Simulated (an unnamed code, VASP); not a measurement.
# Cross-check of TaC between VASP and the unnamed code

One calculation is typed for both programs; each brings its own data sets. How far apart do they land? The cell is taken from a series of runs on this material, whose earlier steps may have relaxed, scaled, displaced or heated it; both programs get it as it stands.

Method: plane waves, with VASP 6.6.1 beside it; PBEsol, in the unnamed code.

### 1. Set-up

Symmetry: R-3m, No. 166, trigonal system. Conventional cell: a = 3.171 Å, b = 3.171 Å, c = 7.636 Å, α = 90.00°, β = 90.00°, γ = 120.00°. Nearest to C lie 6 Ta at 2.23 Å. Ta has 6 C at 2.23 Å nearest. Farther neighbours are not listed.

### 2. VASP: zone-centre phonons, PBEsol

Second derivatives magnify differences that forces hide, and they need a tight electronic threshold.

Lines of VASP's logs that name or quote its potential files are left out.

File INCAR:

```
SYSTEM = TaC
PREC = Accurate
ENCUT = 600
EDIFF = 1E-08
NELM = 120
ISMEAR = 1
SIGMA = 0.2
LREAL = .FALSE.
ALGO = Normal
GGA = PS
NBANDS = 13
LASPH = .TRUE.
LORBIT = 11
LWAVE = .FALSE.
LCHARG = .FALSE.
ISIF = 2
IBRION = 8
GGA_COMPAT = .FALSE.
KPAR = 2
```

File POSCAR:

```
TaC
1.0
   -0.0250839446      2.2168750810      2.2168750810
    2.2168750810     -0.0250839446      2.2168750810
    2.2168750810      2.2168750810     -0.0250839446
C Ta
1 1
Direct
    0.5000000000      0.5000000000      0.5000000000
    0.0000000000      0.0000000000      0.0000000000
```

File KPOINTS:

```
Automatic mesh
0
Gamma
16 16 16
0 0 0
```

The projector-augmented-wave data sets are C and Ta_pv (PBE family, release 64).

On the command line:

```console
mpirun -np 2 vasp_std
```

Numbers of over 12 decimals in the logs are rounded to 6 here.

Log:

```text
[banner, memory and clock lines left out]
running    2 mpi-ranks, on    1 nodes
 distrk:  each k-point on    1 cores,    2 groups
 distr:  one band on    1 cores,    1 groups

 POSCAR found type information on POSCAR C Ta
 POSCAR found :  2 types and       2 ions
|                                                                             |
|               ----> ADVICE to this user running VASP <----                  |
|                                                                             |
|     You enforced a specific xc type in the INCAR file but a different       |
|     [... a line on the potential file left out ...]
|     I HOPE YOU KNOW WHAT YOU ARE DOING!                                     |
|                                                                             |

 LDA part: xc-table for (Slater+PW92), standard interpolation
 POSCAR, INCAR and KPOINTS ok, starting setup
 FFT: planning ... GRIDC
 FFT: planning ... GRID_SOFT
 FFT: planning ... GRID
 WAVECAR not read
 entering main loop
       N       E                     dE             d eps       ncg     rms          rms(c)
DAV:   1     0.861877967106E+02    0.86188E+02   -0.86688E+03 10850   0.126E+03
DAV:   2    -0.237772358152E+02   -0.10997E+03   -0.10488E+03 13107   0.316E+02
DAV:   3    -0.267473227569E+02   -0.29701E+01   -0.29381E+01 13250   0.465E+01
DAV:   4    -0.267704779510E+02   -0.23155E-01   -0.23136E-01 12035   0.425E+00
DAV:   5    -0.267706325553E+02   -0.15460E-03   -0.15460E-03 13184   0.322E-01    0.246E+01
DAV:   6    -0.235967602274E+02    0.31739E+01   -0.84004E+00 12594   0.260E+01    0.921E+00
DAV:   7    -0.235537703604E+02    0.42990E-01   -0.40326E-01 12572   0.497E+00    0.593E+00
DAV:   8    -0.235247193262E+02    0.29051E-01   -0.11170E-01 12942   0.251E+00    0.109E+00
DAV:   9    -0.235194922170E+02    0.52271E-02   -0.14774E-02 12702   0.770E-01    0.123E-01
DAV:  10    -0.235194466656E+02    0.45551E-04   -0.77778E-04 13486   0.337E-01    0.407E-02
DAV:  11    -0.235194063893E+02    0.40276E-04   -0.71508E-05 12935   0.833E-02    0.967E-03
DAV:  12    -0.235194062616E+02    0.12766E-06   -0.10282E-05 12922   0.273E-02    0.383E-03
DAV:  13    -0.235194058123E+02    0.44927E-06   -0.31060E-07 13205   0.512E-03    0.335E-03
DAV:  14    -0.235194057942E+02    0.18160E-07   -0.92145E-08 13002   0.230E-03    0.346E-04
DAV:  15    -0.235194057977E+02   -0.35554E-08   -0.29856E-09  5866   0.475E-04
   1 F= -.23519406E+02 E0= -.23520386E+02  d E =0.293914E-02
 Linear response reoptimize wavefunctions to high precision
DAV:   1    -0.235194057995E+02   -0.17681E-08   -0.51184E-10  7701   0.197E-04
DAV:   2    -0.235194057995E+02   -0.40927E-11   -0.55091E-11  5511   0.662E-05
 Linear response DOF=           2
 Linear response progress:
  Degree of freedom:   1/  2
       N       E                     dE             d eps       ncg     rms          rms(c)
RMM:   1    -0.123501310225E+00   -0.12350E+00    0.35032E-02 63412   0.212E+00
RMM:   2    -0.119390913255E+00    0.41104E-02   -0.33756E-03 49471   0.400E-01    0.147E-01
RMM:   3    -0.119725024946E+00   -0.33411E-03   -0.80470E-04 43902   0.177E-01    0.694E-02
RMM:   4    -0.120567329970E+00   -0.84231E-03   -0.42587E-04 46581   0.124E-01    0.169E-02
RMM:   5    -0.120601344552E+00   -0.34015E-04   -0.17425E-05 51177   0.323E-02    0.312E-03
RMM:   6    -0.120609794429E+00   -0.84499E-05   -0.12980E-06 51013   0.746E-03    0.122E-03
RMM:   7    -0.120601685890E+00    0.81085E-05   -0.15797E-07 52934   0.234E-03    0.217E-04
RMM:   8    -0.120603809462E+00   -0.21236E-05   -0.22475E-08 53638   0.744E-04    0.115E-04
RMM:   9    -0.120602657637E+00    0.11518E-05   -0.68158E-09 52601   0.286E-04    0.157E-05
RMM:  10    -0.120602595268E+00    0.62369E-07   -0.92823E-09 59311   0.875E-05    0.832E-06
RMM:  11    -0.120602659625E+00   -0.64357E-07   -0.43568E-09 55654   0.270E-05    0.144E-06
RMM:  12    -0.120602676266E+00   -0.16641E-07    0.12282E-09 54558   0.943E-06    0.873E-07
RMM:  13    -0.120602673673E+00    0.25927E-08   -0.16018E-09 37201   0.318E-06    0.274E-07
 first order change of Fermi-energy   0.24560E-05
 force on displaced ion       1 direction 1 : -12.587  -0.080  -0.080
 Linear response progress:
  Degree of freedom:   2/  2
       N       E                     dE             d eps       ncg     rms          rms(c)
RMM:   1    -0.142082483815E+00   -0.14208E+00    0.10918E+01 29272   0.267E+01
RMM:   2    -0.171086285918E+00   -0.29004E-01   -0.28231E-02 44376   0.162E+00    0.120E-01
RMM:   3    -0.170087202155E+00    0.99908E-03   -0.18646E-03 53364   0.326E-01    0.587E-02
RMM:   4    -0.169301794734E+00    0.78541E-03   -0.26361E-04 57275   0.126E-01    0.205E-02
RMM:   5    -0.169051817695E+00    0.24998E-03   -0.23559E-05 58019   0.289E-02    0.462E-03
RMM:   6    -0.169037385252E+00    0.14432E-04   -0.15908E-06 55611   0.990E-03    0.992E-04
RMM:   7    -0.169033834149E+00    0.35511E-05   -0.35438E-06 59214   0.337E-03    0.374E-04
RMM:   8    -0.169034725021E+00   -0.89087E-06    0.31159E-07 58227   0.143E-03    0.105E-04
RMM:   9    -0.169035881265E+00   -0.11562E-05   -0.20290E-07 56419   0.677E-04    0.447E-05
RMM:  10    -0.169036350406E+00   -0.46914E-06    0.18883E-07 56912   0.370E-04    0.173E-05
RMM:  11    -0.169036544428E+00   -0.19402E-06    0.15774E-09 61070   0.200E-04    0.310E-06
RMM:  12    -0.169036585721E+00   -0.41293E-07    0.83431E-08 60356   0.110E-04    0.179E-06
RMM:  13    -0.169036578703E+00    0.70183E-08    0.15700E-09 57112   0.644E-05    0.356E-06
 first order change of Fermi-energy   0.33654E-03
 force on displaced ion       2 direction 1 : -12.586  -0.080  -0.080
 Linear response finished
```

Hardware: 2 MPI ranks of Intel Xeon Platinum 8375C at 2.90GHz (Ice Lake), shared host.

Parts of OUTCAR (step 2):

```text
ion  position               nearest neighbor table
   1  0.500  0.500  0.500-   2 2.23   2 2.23   2 2.23   2 2.23   2 2.23   2 2.23
   2  0.000  0.000  0.000-   1 2.23   1 2.23   1 2.23   1 2.23   1 2.23   1 2.23

  LATTYP: Found a trigonal (rhomboedric) cell.
 ALAT       =     3.1352351513
 COS(alpha) =     0.4886537176

 Subroutine GETGRP returns: Found 12 space group operations
 (whereof 12 operations were pure point group operations)

The static configuration has the point symmetry D_3d.

 Found    417 irreducible k-points:

   k-points           NKPTS =    417   k-points in BZ     NKDIM =    417   number of bands    NBANDS=     13

   dimension x,y,z NGX =    28 NGY =   28 NGZ =   28
   dimension x,y,z NGXF=    56 NGYF=   56 NGZF=   56

   ENCUT  =  600.0 eV  44.10 Ry    6.64 a.u.   6.26  6.26  6.26*2*pi/ulx,y,z

   NELECT =      15.0000    total number of electrons

 k-points in reciprocal lattice and weights: Automatic mesh
   0.00000000  0.00000000  0.00000000       0.000
   0.06250000  0.00000000  0.00000000       0.001
   0.12500000  0.00000000  0.00000000       0.001
   0.18750000  0.00000000 -0.00000000       0.001
   0.25000000  0.00000000  0.00000000       0.001
   0.31250000  0.00000000 -0.00000000       0.001
   0.37500000  0.00000000 -0.00000000       0.001
   0.43750000  0.00000000  0.00000000       0.001
   0.50000000  0.00000000  0.00000000       0.001
[...]
-0.43750000  0.50000000  0.43750000       0.001
   0.50000000  0.50000000  0.50000000       0.000

 average (electrostatic) potential at core
       1 -46.9446       2 -35.0519

  Total       -0.4967358     -0.4967358     -0.4967358      0.2986789      0.2986789      0.2986789
  in kB      -35.9147998    -35.9147998    -35.9147998     21.5949671     21.5949671     21.5949671
  external PRESSURE =     -35.9147998 kB  Pullay stress =       0.0000000 kB

  energy-cutoff  :      600.00
  volume of cell :       22.16
      direct lattice vectors                 reciprocal lattice vectors
    -0.025083945  2.216875081  2.216875081    -0.221750331  0.224288151  0.224288151
     2.216875081 -0.025083945  2.216875081     0.224288151 -0.221750331  0.224288151
     2.216875081  2.216875081 -0.025083945     0.224288151  0.224288151 -0.221750331

 POSITION                                       TOTAL-FORCE (eV/Angst)
 -----------------------------------------------------------------------------------
      2.20433      2.20433      2.20433         0.000000     -0.000000     -0.000000
      0.00000      0.00000      0.00000        -0.000000      0.000000      0.000000
 -----------------------------------------------------------------------------------
    total drift:                                0.000000      0.000000      0.000000

 Eigenvectors and eigenvalues of the dynamical matrix
 ----------------------------------------------------

   1 f  =   16.631428 THz   104.498342 2PiTHz  554.764712 cm-1    68.782027 meV
             X         Y         Z           dx          dy          dz
      2.204333  2.204333  2.204333     0.559095    0.559095    0.559095
      0.000000  0.000000  0.000000    -0.144035   -0.144035   -0.144035

   2 f  =   16.473603 THz   103.506700 2PiTHz  549.500249 cm-1    68.129317 meV
             X         Y         Z           dx          dy          dz
      2.204333  2.204333  2.204333     0.395339    0.395339   -0.790678
      0.000000  0.000000  0.000000    -0.101852   -0.101852    0.203703

   3 f  =   16.473603 THz   103.506700 2PiTHz  549.500249 cm-1    68.129317 meV
             X         Y         Z           dx          dy          dz
      2.204333  2.204333  2.204333    -0.684747    0.684747    0.000000
      0.000000  0.000000  0.000000     0.176412   -0.176412   -0.000000

   4 f/i=    0.000127 THz     0.000798 2PiTHz    0.004235 cm-1     0.000525 meV
             X         Y         Z           dx          dy          dz
      2.204333  2.204333  2.204333    -0.017358    0.184450   -0.167092
      0.000000  0.000000  0.000000    -0.067375    0.715945   -0.648569

   5 f/i=    0.000127 THz     0.000798 2PiTHz    0.004235 cm-1     0.000525 meV
             X         Y         Z           dx          dy          dz
      2.204333  2.204333  2.204333    -0.202963    0.086449    0.116514
      0.000000  0.000000  0.000000    -0.787802    0.335552    0.452250

   6 f/i=    0.000281 THz     0.001767 2PiTHz    0.009378 cm-1     0.001163 meV
             X         Y         Z           dx          dy          dz
      2.204333  2.204333  2.204333    -0.144035   -0.144035   -0.144035
      0.000000  0.000000  0.000000    -0.559095   -0.559095   -0.559096

 ELASTIC MODULI CONTR FROM IONIC RELAXATION (kBar)
 Direction    XX          YY          ZZ          XY          YZ          ZX
 --------------------------------------------------------------------------------
 XX           0.0000      0.0000      0.0000      0.0000      0.0000      0.0000
 YY           0.0000      0.0000      0.0000      0.0000      0.0000      0.0000
 ZZ           0.0000      0.0000      0.0000      0.0000      0.0000      0.0000
 XY           0.0000      0.0000      0.0000      0.0000      0.0000      0.0000
 YZ           0.0000      0.0000      0.0000      0.0000      0.0000      0.0000
 ZX           0.0000      0.0000      0.0000      0.0000      0.0000      0.0000
 --------------------------------------------------------------------------------
```

### 3. The unnamed code: zone-centre phonons, PBEsol

The unnamed code runs on its PAW soft_1 files.

The same cell, functional, mesh and smearing now go to the unnamed code, which takes its cutoff from its data sets.

File input.yaml:

```yaml
crystal:
  lattice:
    - [-0.0250839446, 2.216875081, 2.216875081]
    - [2.216875081, -0.0250839446, 2.216875081]
    - [2.216875081, 2.216875081, -0.0250839446]
  atoms:
    - { symbol: C, position: [0.5, 0.5, 0.5] }
    - { symbol: Ta, position: [0.0, 0.0, 0.0] }
kpoints:
  mp_grid: { grid: [16, 16, 16] }
hamiltonian:
  xc: pbesol
  pseudopotentials: { kind: paw, paw: { folder: soft_1 }, xc_functional: pbe }
scf:
  occupations: { method: methfessel_paxton, width: 0.2 }
output:
  eigenvalues: true
phonons:
  method: dfpt
```

On the command line:

```console
dft run input.yaml --threads 4 --pin off --max-ram 10240MiB --backend cpu --events-out ev --progress --plain --runs-dir out
```

Log:

```text
Engine: dft, aarch64-unknown-linux-gnu
Pseudopotentials: kind: paw
Pseudopotential: C, paw, valence charge 4, recommended cutoff 420 eV (normal), soft_1/C.paw
Pseudopotential: Ta, paw, valence charge 13, recommended cutoff 420 eV (normal), soft_1/Ta.paw
Functional definition: PBEsol
  exchange = pbesol_x
  correlation = pbesol_c
Crystal: 2 atoms, lattice volume = 22.160 Å³
Basis set: ecut = 420 eV, 423 PW (Γ), exchange–correlation on 48×48×48 points (8 copies of the dense FFT grid, shifted against one another)
Bands: 13, of which v1, the nominal top of the filled ones, is band 9 counted from 1 (8 counted from 0)
Symmetry: 12 space group operations
k-points: 1098 of 4096 (irreducible under 2 space group operations, time reversal used)
Non-local potential: C, projectors of the file, l = 0: 2, l = 1: 2, l = 2: 1
Non-local potential: Ta, projectors of the file, l = 0: 3, l = 1: 2, l = 2: 2, l = 3: 1
PAW form: soft (Blöchl's): semilocal exchange-correlation on the pseudo side does not see the compensation charge
PAW frozen core: C, regenerated for the run's functional, and the local potential with it (the file was generated under x = pbe(κ = 0.804, μ = 0.219515), c = pbe(β = 0.066725))
PAW frozen core: Ta, regenerated for the run's functional, and the local potential with it (the file was generated under x = pbe(κ = 0.804, μ = 0.219515), c = pbe(β = 0.066725))
PAW one-centre angular grid: C, 110 points (default); XC on 64 Gauss nodes
PAW one-centre angular grid: Ta, 590 points (default); XC on 64 Gauss nodes
Initial density: superposition of atomic densities (chi_scale 0.1, normalization cell, long waves kept (reshape's long-wave potential 0.00 eV rms))
Initial wavefunctions: pseudopotential atomic-orbital guess
Functional: x = pbesol(κ = 0.804, μ = 0.123457), c = pbesol(β = 0.046)
SCF iter   1: F=—  HF=-10056.286308 eV  |F-HF|=—  |Δ(HF+E_count)|=         —  Δρ=1.02e-1  dr2=3.26e0  ethr=3.10e-3  ⟨swp⟩=5.0  Hψ=153989  notcnv=0  defer=2
automatic band count: the SCF goes on with 17 bands, as 13 were too few: they end inside the smearing window of the response
preconditioner: auto → none  [metal: Δε(μ)=0.021 eV  Ē_g=15.166 eV  σ=0.200 eV  W_gap=0.09  n_scr=8 (ndim 8)  ℏωp=23.7 eV  f_vac=0.000  D(μ)=0.66/eV (n_scr^D=0)  sad-step TF]
SCF iter   2: F=—  HF=-10055.938179 eV  |F-HF|=—  |Δ(HF+E_count)|=   3.48e-1  S|Δr|=    0.00e0  Δρ=7.68e-2  dr2=1.87e0  ethr=3.10e-3  ⟨swp⟩=1.2  Hψ=27681  notcnv=0  defer=268
SCF iter   3: F=—  HF=-10055.486045 eV  |F-HF|=—  |Δ(HF+E_count)|=   4.52e-1  S|Δr|=    0.00e0  Δρ=2.02e-2  dr2=1.26e-1  ethr=3.10e-3  ⟨swp⟩=2.0  Hψ=25775  notcnv=0  defer=268
SCF iter   4: F=—  HF=-10055.453639 eV  |F-HF|=—  |Δ(HF+E_count)|=   3.24e-2  S|Δr|=    0.00e0  Δρ=7.55e-4  dr2=8.68e-5  ethr=7.40e-4  ⟨swp⟩=1.1  Hψ=26899  notcnv=0  defer=2835
SCF iter   5: F=—  HF=-10055.453664 eV  |F-HF|=—  |Δ(HF+E_count)|=   2.44e-5  S|Δr|=    0.00e0  Δρ=9.35e-5  dr2=7.47e-7  ethr=5.10e-7  ⟨swp⟩=2.1  Hψ=21941  notcnv=0  defer=2866
SCF iter   6: F=—  HF=-10055.453664 eV  |F-HF|=—  |Δ(HF+E_count)|=   3.74e-7  S|Δr|=    0.00e0  Δρ=1.57e-5  dr2=1.97e-8  ethr=4.39e-9  ⟨swp⟩=2.4  Hψ=24503  notcnv=0  defer=3025
SCF iter   7: F=—  HF=-10055.453664 eV  |F-HF|=—  |Δ(HF+E_count)|=   3.52e-9  S|Δr|=    0.00e0  Δρ=2.75e-6  dr2=1.16e-9  ethr=1.16e-10  ⟨swp⟩=2.5  Hψ=24985  notcnv=0  defer=3025
SCF iter   8: F=-10055.453664 eV  HF=-10055.453664 eV  |F-HF|=0.00e0  |Δ(HF+E_count)|=  3.82e-11  S|Δr|=    0.00e0  Δρ=2.20e-7  dr2=5.36e-12  ethr=1.00e-12  ⟨swp⟩=9.6  Hψ=97793  notcnv=0
SCF 1 converged in 8 iterations: F = -10055.453664 eV  dr2 = 5.36e-12
  greatest PAW one-centre occupation: 0.999 electrons in one spin orbital (limit 2), on the Ta atom at site 1 (counted from 0), in its partial waves of l = 0
DFPT response loops at Γ: preconditioner auto → Kerker (q_TF=auto, 2.610 Å⁻¹) (partly filled bands, converged f_vac=0.000); β = 1.00, the filter's whole step (`scf.mixing.beta` (0.50) is not read by the response loops under this deck's `scf.mixing.preconditioner`; to damp them name `kerker` or `kerker_dos`, under which they read `scf.mixing.beta`, and type it under 1.00, their step now; both keys bind the ground state too); Broyden in place of MSR1
SCF converged after 8 iterations
Stability not checked: this state was not tested for a lower state beside it, because cold or Methfessel-Paxton smearing, or corrected tetrahedra, fill the levels in a way that the test cannot read (fill_not_monotonic; see scf.lower_state_search)
Free energy (F): -10055.453664 eV
Harris-Foulkes:  -10055.453664 eV  (|F-HF|=0.00e0)
Internal energy: -10055.456703 eV  (E = F + TS)
E sigma→0 (E₀):  -10055.454424 eV
Entropy (-TS):   0.003039 eV (1.519 meV/atom)
Fermi energy:    19.684443 eV
Step filling:    the computed levels leave a gap of 0.0217 eV = 0.1 smearing widths at the electron count; against every level under it full and every level over it empty, smearing changes F+E_penalty+E_count by +1.117 meV and its σ→0 estimate by +0.357 meV
--- Per-component energies (eV) ---
  E_band       = -68.793587
  E_kinetic    = 479.693321
  E_local      = -549.328434  (includes V_loc(G=0)·N_el)
  E_nonlocal   = 14.922408
  E_hartree    = 195.739778
  E_xc         = -366.706007
  E_vxc        = -292.849607  (∫ρ·V_xc dr)
  E_paw        = -8277.349272  (= ΣΔE_a)
  E_vpaw       = -112.710947  (= ΣTr[D̂ρ^β])
  E_aug_tail   = 0.000124  (compensation charges beyond the density's cutoff)
  E_ewald      = -1552.663434
  E_core_change = 0.234813  (= ΣΔE_core)
  E_smearing   = 0.003039  (= −TS)
  E_closure    = 0.000000  (closes the sum)
  Σ components = -10055.453664   (vs F -10055.453664, Δ=0.00e0)
--- Band table (eV; the first three rows and the last of 1098) ---
  k-point 0: bands = [... 5 lower, 18.2744, 18.2744, 18.5304, 19.2001, 19.2001, 19.3287, 20.3632, 20.3632, ... 4 higher]
  k-point 1: bands = [... 5 lower, 17.7122, 18.0262, 18.2336, 18.8440, 18.9531, 19.5751, 21.1844, 21.2117, ... 4 higher]
  k-point 2: bands = [... 5 lower, 16.6946, 17.1872, 17.3554, 18.9851, 19.1359, 19.9992, 22.5223, 22.5455, ... 4 higher]
  k-point 1097: bands = [... 5 lower, 10.9984, 14.1345, 14.1345, 22.5155, 22.5155, 23.4879, 24.9059, 29.7907, ... 4 higher]
--- Phonons (Γ-DFPT): 2 representative perturbations + reference, on 1098 of 4096 k-points (Σ response iterations 6) ---
  k mesh reduced under 2 symmetry operations, with k and −k counted as one. Each operation leaves every solved perturbation unchanged. A smaller set is not used because it would not reduce the number of displacements times k-points to solve
  ASR residual: 1.275e-4 → 0.000e0 eV/Å²; symmetrization residual: 3.738e-7 eV/Å²
  ASR residual per site (eV/Å²): 1.27e-4 3.69e-5
  Γ frequencies (cm⁻¹): 0.00 0.00 0.00 548.58 548.58 553.74
  non-analytic LO–TO correction: not included (Born effective charges unavailable; polar crystals: no LO–TO splitting at Γ)
```

Run time: 27 s. Hardware: 4 threads of Arm Neoverse V1, shared host; peak memory 1.2 GiB.

### 4. Side by side

Known differences besides the potentials themselves: the data sets hold 17 valence electrons in the unnamed code (on its PAW soft_1 files) and 15 in VASP; the cutoff is 420 eV in the unnamed code and 600 eV in VASP; the unnamed code makes its cores anew for this functional, VASP keeps those of its PBE data sets. Total energies have different zeros and are not compared.

The two programs side by side:

| quantity | unnamed code | VASP | difference |
| --- | --- | --- | --- |
| optical mode 1 to 2 (cm⁻¹) | 548.6 | 549.5 | -0.17 % |
| optical mode 3 (cm⁻¹) | 553.7 | 554.8 | -0.18 % |

Modes are paired by rising frequency, not by their patterns, so a pair may set unlike modes beside each other; they are those without the splitting of longitudinal modes.

### 5. Summary of results

| Quantity | Value |
| --- | --- |
| r.m.s. difference of the optical zone-centre modes, each program's sorted by frequency (zone-centre phonons, PBEsol) | 0.96 cm⁻¹ |

What this shows: The r.m.s. difference of the optical zone-centre modes, each program's sorted by frequency is 0.96 cm⁻¹ (zone-centre phonons, PBEsol). The data sets hold unlike numbers of valence electrons (17 in the unnamed code and 15 in VASP), so part of the differences may come from the potentials. How closely two codes agree says nothing of how well the functional describes the real material.

[Lines on the potential files, build, host, timing and source positions are cut from VASP's logs without a mark.]

[Logs are printed without paths, hosts, clocks, repeated set-up lines and the standing remarks that a program may print on its own settings, such as how far it seeks lower states.]

[Hosts, paths, dates, database ids (printed as entryN), source tags and the programs' standing remarks are cut or masked in the printed files.]

[VASP runs that did not converge can be left out without a line of their own.]
